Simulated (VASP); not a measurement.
# Be3Fe (Pm-3m) in VASP: single point with r2SCAN

Aim: the single point of Be3Fe with r2SCAN.

All numbers are computed with VASP 6.6.1; they aren't measurements. Logs are shortened: lines on timing, memory, paths and dates and some standing lists are left out, and cuts for length are marked.

## Step 1: The cell of the first run

The structure is cubic, space group Pm-3m (No. 221). Conventional cell: a = 3.239 Å, b = 3.239 Å, c = 3.239 Å, α = 90.00°, β = 90.00°, γ = 90.00°. Within 3.0 Å of Be (site symmetry 4/mmm) lie 8 Be at 2.29 Å and 4 Fe at 2.29 Å. Within 3.0 Å of Fe (site symmetry m-3m) lie 12 Be at 2.29 Å.

## Step 2: Single point, r2SCAN, collinear spin, ferromagnetic start

POSCAR

```
Be3Fe
1.0
    3.2390011100      0.0000000000      0.0000000000
    0.0000000000      3.2390011100      0.0000000000
    0.0000000000      0.0000000000      3.2390011100
Be Fe
3 1
Direct
    0.0000000000      0.4999999985      0.4999999985
    0.4999999985      0.0000000000      0.4999999985
    0.4999999985      0.4999999985      0.0000000000
    0.0000000000      0.0000000000      0.0000000000
```

INCAR.step1

```
SYSTEM = Be3Fe
PREC     = Accurate       ! precision mode
ENCUT    = 660            ! plane-wave cutoff, eV
ISMEAR   = -1             ! smearing method
SIGMA    = 0.1            ! smearing width, eV
LREAL    = .FALSE.        ! projectors in reciprocal space
LASPH    = .TRUE.         ! aspherical terms in the spheres
NELM     = 200            ! most SCF steps
ISPIN    = 2              ! spin polarisation
MAGMOM   = 0 0 0 4.5      ! initial moments
LMAXMIX  = 4              ! l up to which the mixer works
NBANDS   = 19             ! bands
GGA      = PE             ! functional
ALGO     = Normal         ! electronic algorithm
EDIFF    = 1E-5           ! SCF threshold, eV
LWAVE    = .TRUE.         ! write WAVECAR
LCHARG   = .FALSE.        ! write CHGCAR
GGA_COMPAT= .FALSE.
```

INCAR.step2

```
SYSTEM = Be3Fe
PREC     = Accurate       ! precision mode
ENCUT    = 660            ! plane-wave cutoff, eV
EDIFF    = 1E-6           ! SCF threshold, eV
ISMEAR   = -1             ! smearing method
SIGMA    = 0.1            ! smearing width, eV
LREAL    = .FALSE.        ! projectors in reciprocal space
LASPH    = .TRUE.         ! aspherical terms in the spheres
NELM     = 200            ! most SCF steps
ALGO     = Normal         ! electronic algorithm
ISIF     = 2              ! what is computed and relaxed
LWAVE    = .FALSE.        ! write WAVECAR
LCHARG   = .FALSE.        ! write CHGCAR
ISPIN    = 2              ! spin polarisation
MAGMOM   = 0 0 0 4.5      ! initial moments
LORBIT   = 11             ! projections on sites
LMAXMIX  = 4              ! l up to which the mixer works
METAGGA  = R2SCAN         ! meta-GGA
LMIXTAU  = .TRUE.       
NBANDS   = 19             ! bands
ISTART   = 1            
GGA_COMPAT= .FALSE.
```

KPOINTS

```
regular mesh
0
G
  7 7 7
  0 0 0
```

Potentials or basis: VASP PAW PBE potentials, release 64 (Be, Fe).

Run with:

```
> cat potpaw_PBE.64/Be/POTCAR potpaw_PBE.64/Fe/POTCAR > POTCAR
> cp INCAR.step1 INCAR
> mpirun -np 1 vasp_std > vasp.out
> cp INCAR.step2 INCAR
> mpirun -np 1 vasp_std > vasp.out
```

OUTCAR:

```text
SYSTEM = Be3Fe
   PREC = Accurate
   ENCUT = 660
   EDIFF = 1E-6
   ISMEAR = -1
   LREAL = .FALSE.
   LASPH = .TRUE.
   NELM = 200
   ISIF = 2
   ISPIN = 2
   LORBIT = 11
   METAGGA = R2SCAN
   ISTART = 1

 ion  position               nearest neighbor table
   1  0.000  0.500  0.500-   2 2.29   3 2.29   4 2.29   4 2.29   2 2.29   4 2.29   3 2.29   2 2.29
                             3 2.29   3 2.29   4 2.29   2 2.29
   2  0.500  0.000  0.500-   1 2.29   3 2.29   4 2.29   4 2.29   1 2.29   4 2.29   3 2.29   1 2.29
                             3 2.29   3 2.29   1 2.29   4 2.29
   3  0.500  0.500  0.000-   1 2.29   2 2.29   4 2.29   4 2.29   1 2.29   4 2.29   2 2.29   1 2.29
                             2 2.29   2 2.29   4 2.29   1 2.29
   4  0.000  0.000  0.000-   1 2.29   2 2.29   3 2.29   1 2.29   2 2.29   1 2.29   3 2.29   2 2.29
                             3 2.29   1 2.29   2 2.29   3 2.29

  LATTYP: Found a simple cubic cell.
 ALAT       =     3.2390011100

  Lattice vectors:

 A1 = (   3.2390011100,   0.0000000000,   0.0000000000)
 A2 = (   0.0000000000,   3.2390011100,   0.0000000000)
 A3 = (   0.0000000000,   0.0000000000,   3.2390011100)

Analysis of symmetry for initial positions (statically):
=====================================================================
 Subroutine PRICEL returns:
 Original cell was already a primitive cell.

 Routine SETGRP: Setting up the symmetry group for a
 simple cubic supercell.

 Subroutine GETGRP returns: Found 48 space group operations
 (whereof 48 operations were pure point group operations)
 out of a pool of 48 trial point group operations.

The static configuration has the point symmetry O_h .

Analysis of symmetry for dynamics (positions and initial velocities):
=====================================================================
 Subroutine PRICEL returns:
 Original cell was already a primitive cell.

 Routine SETGRP: Setting up the symmetry group for a
 simple cubic supercell.

 Subroutine GETGRP returns: Found 48 space group operations
 (whereof 48 operations were pure point group operations)
 out of a pool of 48 trial point group operations.

The dynamic configuration has the point symmetry O_h .

Analysis of structural, dynamic, and magnetic symmetry:
=====================================================================
 Subroutine PRICEL returns:
 Original cell was already a primitive cell.

 Routine SETGRP: Setting up the symmetry group for a
 simple cubic supercell.

 Subroutine GETGRP returns: Found 48 space group operations
 (whereof 48 operations were pure point group operations)
 out of a pool of 48 trial point group operations.

The overall configuration has the point symmetry O_h .

 Subroutine INISYM returns: Found 48 space group operations
 (whereof 48 operations are pure point group operations),
 and found     1 'primitive' translations

----------------------------------------------------------------------------------------

                                     Primitive cell

  volume of cell :      33.9808

  direct lattice vectors                    reciprocal lattice vectors
     3.239001110  0.000000000  0.000000000     0.308737159  0.000000000  0.000000000
     0.000000000  3.239001110  0.000000000     0.000000000  0.308737159  0.000000000
     0.000000000  0.000000000  3.239001110     0.000000000  0.000000000  0.308737159

  length of vectors
     3.239001110  3.239001110  3.239001110     0.308737159  0.308737159  0.308737159

  position of ions in fractional coordinates (direct lattice)
     0.000000000  0.499999999  0.499999999
     0.499999999  0.000000000  0.499999999
     0.499999999  0.499999999  0.000000000
     0.000000000  0.000000000  0.000000000

  ion indices of the primitive-cell ions
   primitive index   ion index
                 1           1
                 2           2
                 3           3
                 4           4

----------------------------------------------------------------------------------------

 KPOINTS: regular mesh

Automatic generation of k-mesh.
 Grid dimensions read from file:
 generate k-points for:    7    7    7

 Generating k-lattice:

  Cartesian coordinates                     Fractional coordinates (reciprocal lattice)
     0.044105308  0.000000000  0.000000000     0.142857143  0.000000000  0.000000000
     0.000000000  0.044105308  0.000000000     0.000000000  0.142857143  0.000000000
     0.000000000  0.000000000  0.044105308     0.000000000  0.000000000  0.142857143

  Length of vectors
     0.044105308  0.044105308  0.044105308

  Shift w.r.t. Gamma in fractional coordinates (k-lattice)
     0.000000000  0.000000000  0.000000000

 Subroutine IBZKPT returns following result:
 ===========================================

 Found     20 irreducible k-points:

 Following reciprocal coordinates:
            Coordinates               Weight
  0.000000  0.000000  0.000000      1.000000
  0.142857  0.000000  0.000000      6.000000
  0.285714  0.000000  0.000000      6.000000
  0.428571  0.000000  0.000000      6.000000
  0.142857  0.142857  0.000000     12.000000
  0.285714  0.142857  0.000000     24.000000
[... 12 lines left out ...]
  0.428571  0.428571  0.285714     24.000000
  0.428571  0.428571  0.428571      8.000000
   k-points           NKPTS =     20   k-points in BZ     NKDIM =     20   number of bands    NBANDS=     19
   number of dos      NEDOS =    301   number of ions     NIONS =      4
   total plane-waves  NPLWV =  21952
   dimension x,y,z NGX =    28 NGY =   28 NGZ =   28
   dimension x,y,z NGXF=    56 NGYF=   56 NGZF=   56
   ions per type =               3   1
   NGX,Y,Z   is equivalent  to a cutoff of  14.37, 14.37, 14.37 a.u.
   NGXF,Y,Z  is equivalent  to a cutoff of  28.74, 28.74, 28.74 a.u.
 SYSTEM =  Be3Fe
   PREC   = accura    normal or accurate (medium, high low for compatibility)
   ISTART =      1    job   : 0-new  1-cont  2-samecut
   ICHARG =      0    charge: 1-file 2-atom 10-const
   ISPIN  =      2    spin polarized calculation?
   LNONCOLLINEAR =      F non collinear calculations
   LSORBIT =      F    spin-orbit coupling
   LASPH  =      T    aspherical Exc in radial PAW
   ENCUT  =  660.0 eV  48.51 Ry    6.96 a.u.   6.78  6.78  6.78*2*pi/ulx,y,z
   NELM   =    200;   NELMIN=  2; NELMDL=  0     # of ELM steps
   EDIFF  = 0.1E-05   stopping-criterion for ELM
   LREAL  =      F    real-space projection
   EDIFFG = 0.1E-04   stopping-criterion for IOM
   NSW    =      0    number of steps for IOM
   IBRION =     -1    ionic relax: 0-MD 1-quasi-New 2-CG
   NFREE  =      0    steps in history (QN), initial steepest desc. (CG)
   ISIF   =      2    stress and relaxation
   ISYM   =      2    0-nonsym 1-usesym 2-fastsym
   POTIM  = 0.5000    time-step for ionic-motion
   TEBEG  =    0.0;   TEEND  =   0.0 temperature during run
   PSTRESS=    0.0 pullay stress
   NELECT =      14.0000    total number of electrons
   NUPDOWN=      -1.0000    fix difference up-down
   EMIN   =  10.00;   EMAX   =-10.00  energy-range for DOS
   EFERMI =   0.00;   METHOD = LEGACY
   ISMEAR =    -1;   SIGMA  =   0.10  broadening in eV -4-tet -1-fermi 0-gaus
   EFERMI_NEDOS =   21; number of points for ismear=-14 and -15
   IALGO  =     38    algorithm
   IMIX   =      4    mixing-type and parameters
     AMIX     =   0.40;   BMIX     =  1.00
     AMIX_MAG =   1.60;   BMIX_MAG =  1.00
  volume/ion in A,a.u.               =       8.50        57.33
  Fermi-wavevector in a.u.,A,eV,Ry     =   1.218166  2.302000 20.190066  1.483928
  Thomas-Fermi vector in A             =   2.353462
   LORBIT       =     11    0 simple, 1 ext, 2 COOP (PROOUT), +10 PAW based schemes
   METAGGA = R2SCAN    functional components
   LHFCALC =     F    Hartree Fock is set to
   AEXX    =    0.0000 exact exchange contribution
   IVDW    =     0    specifies the selected vdW correction
   LEPSILON=     F    determine dielectric tensor
   LRPA    =     F    only Hartree local field effects (RPA)
 spin polarized calculation
  energy-cutoff  :      660.00
  volume of cell :       33.98
 maximum number of plane-waves:      1357
 NGX is ok and might be reduce to    28
   NGX = 13   NGY = 13   NGZ = 13

 number of electron      14.0000000 magnetization       1.7623113

 Free energy of the ion-electron system (eV)
  ---------------------------------------------------
  ext. energy  EPLUGINS =         0.00000000
  ---------------------------------------------------
  free energy    TOTEN  =       -28.07312489 eV

  energy without entropy =      -28.04151765  energy(sigma->0) =      -28.05732127

 E-fermi :   6.4851     XC(G=0): -12.3697

 val. band max:        6.4460875823   @ k =   0.1429   0.0000   0.0000
 cond. band min:       6.5394619375   @ k =   0.4286   0.2857   0.2857
 fundamental gap:      0.0933743552
 Fermi energy:         6.4850570703

 spin component 1

 k-point     1 :       0.0000    0.0000    0.0000
  band No.  band energies     occupation
      1      -4.4165      1.00000
      2       2.5328      1.00000
      3       2.5329      1.00000
      4       4.5563      1.00000
      5       4.5563      1.00000
      6       4.5563      1.00000
[... 416 lines left out ...]
      5       3.3900      1.00000
      6       3.3900      1.00000
[... 11 lines left out ...]
     18      24.2830      0.00000
     19      30.0890      0.00000
 Fermi energy:         6.4850570703

 spin component 2

 k-point     1 :       0.0000    0.0000    0.0000
  band No.  band energies     occupation
      1      -4.4874      1.00000
      2       4.9804      1.00000
      3       4.9804      1.00000
      4       5.8493      0.99827
      5       5.8493      0.99827
      6       5.8494      0.99827
[... 417 lines left out ...]
      6       3.7718      1.00000
[... 11 lines left out ...]
     18      24.2645      0.00000
     19      30.5076      0.00000

------------------------ aborting loop because EDIFF is reached ----------------------------------------

  FORCE on cell =-STRESS in cart. coord.  units (eV):
  Direction    XX          YY          ZZ          XY          YZ          ZX
  --------------------------------------------------------------------------------------
  -------------------------------------------------------------------------------------
  Total        0.2103867      0.2103867      0.2103867      0.0000000     -0.0000000      0.0000000
  in kB        9.9196340      9.9196340      9.9196340      0.0000000     -0.0000000      0.0000000
  external PRESSURE =       9.9196340 kB  Pullay stress =       0.0000000 kB

 VOLUME and BASIS-vectors are now :
 -----------------------------------------------------------------------------
  energy-cutoff  :      660.00
  volume of cell :       33.98
      direct lattice vectors                 reciprocal lattice vectors
     3.239001110  0.000000000  0.000000000     0.308737159  0.000000000  0.000000000
     0.000000000  3.239001110  0.000000000     0.000000000  0.308737159  0.000000000
     0.000000000  0.000000000  3.239001110     0.000000000  0.000000000  0.308737159

 POSITION                                       TOTAL-FORCE (eV/Angst)
 -----------------------------------------------------------------------------------
      0.00000      1.61950      1.61950         0.000000      0.000000      0.000000
      1.61950      0.00000      1.61950         0.000000      0.000000      0.000000
      1.61950      1.61950      0.00000         0.000000      0.000000      0.000000
      0.00000      0.00000      0.00000         0.000000      0.000000      0.000000
 -----------------------------------------------------------------------------------
    total drift:                               -0.000000     -0.000000     -0.000000

  FREE ENERGIE OF THE ION-ELECTRON SYSTEM (eV)
  ---------------------------------------------------
  free  energy   TOTEN  =       -28.0731248861 eV

  energy  without entropy=      -28.0415176536  energy(sigma->0) =      -28.05732127

 total charge

# of ion       s       p       d       tot
------------------------------------------
    1        0.447   0.730   0.000   1.177
    2        0.447   0.730   0.000   1.177
    3        0.447   0.730   0.000   1.177
    4        0.479   0.623   6.405   7.507
--------------------------------------------------
tot          1.820   2.813   6.405  11.037

 magnetization (x)

# of ion       s       p       d       tot
------------------------------------------
    1       -0.016  -0.031   0.000  -0.047
    2       -0.016  -0.031   0.000  -0.047
    3       -0.016  -0.031   0.000  -0.047
    4        0.046   0.005   1.871   1.922
--------------------------------------------------
tot         -0.002  -0.087   1.871   1.782
```

It took 3.4 min on 1 thread of Intel Xeon 8481C, shared host; peak memory 0.2 GiB.

Results:

| Item | Value |
| --- | --- |
| Free energy | -28.0731 eV |
| Pressure | 1.0 GPa |
| Net moment | 1.76 μB per cell |
| Site moments | Be -0.05; Fe +1.92 μB |
| Valence electrons inside the program's atomic spheres | Be 1.18; Fe 7.51 |

Caveat: the PAW data sets were made with another functional, which shifts forces and pressure a little.
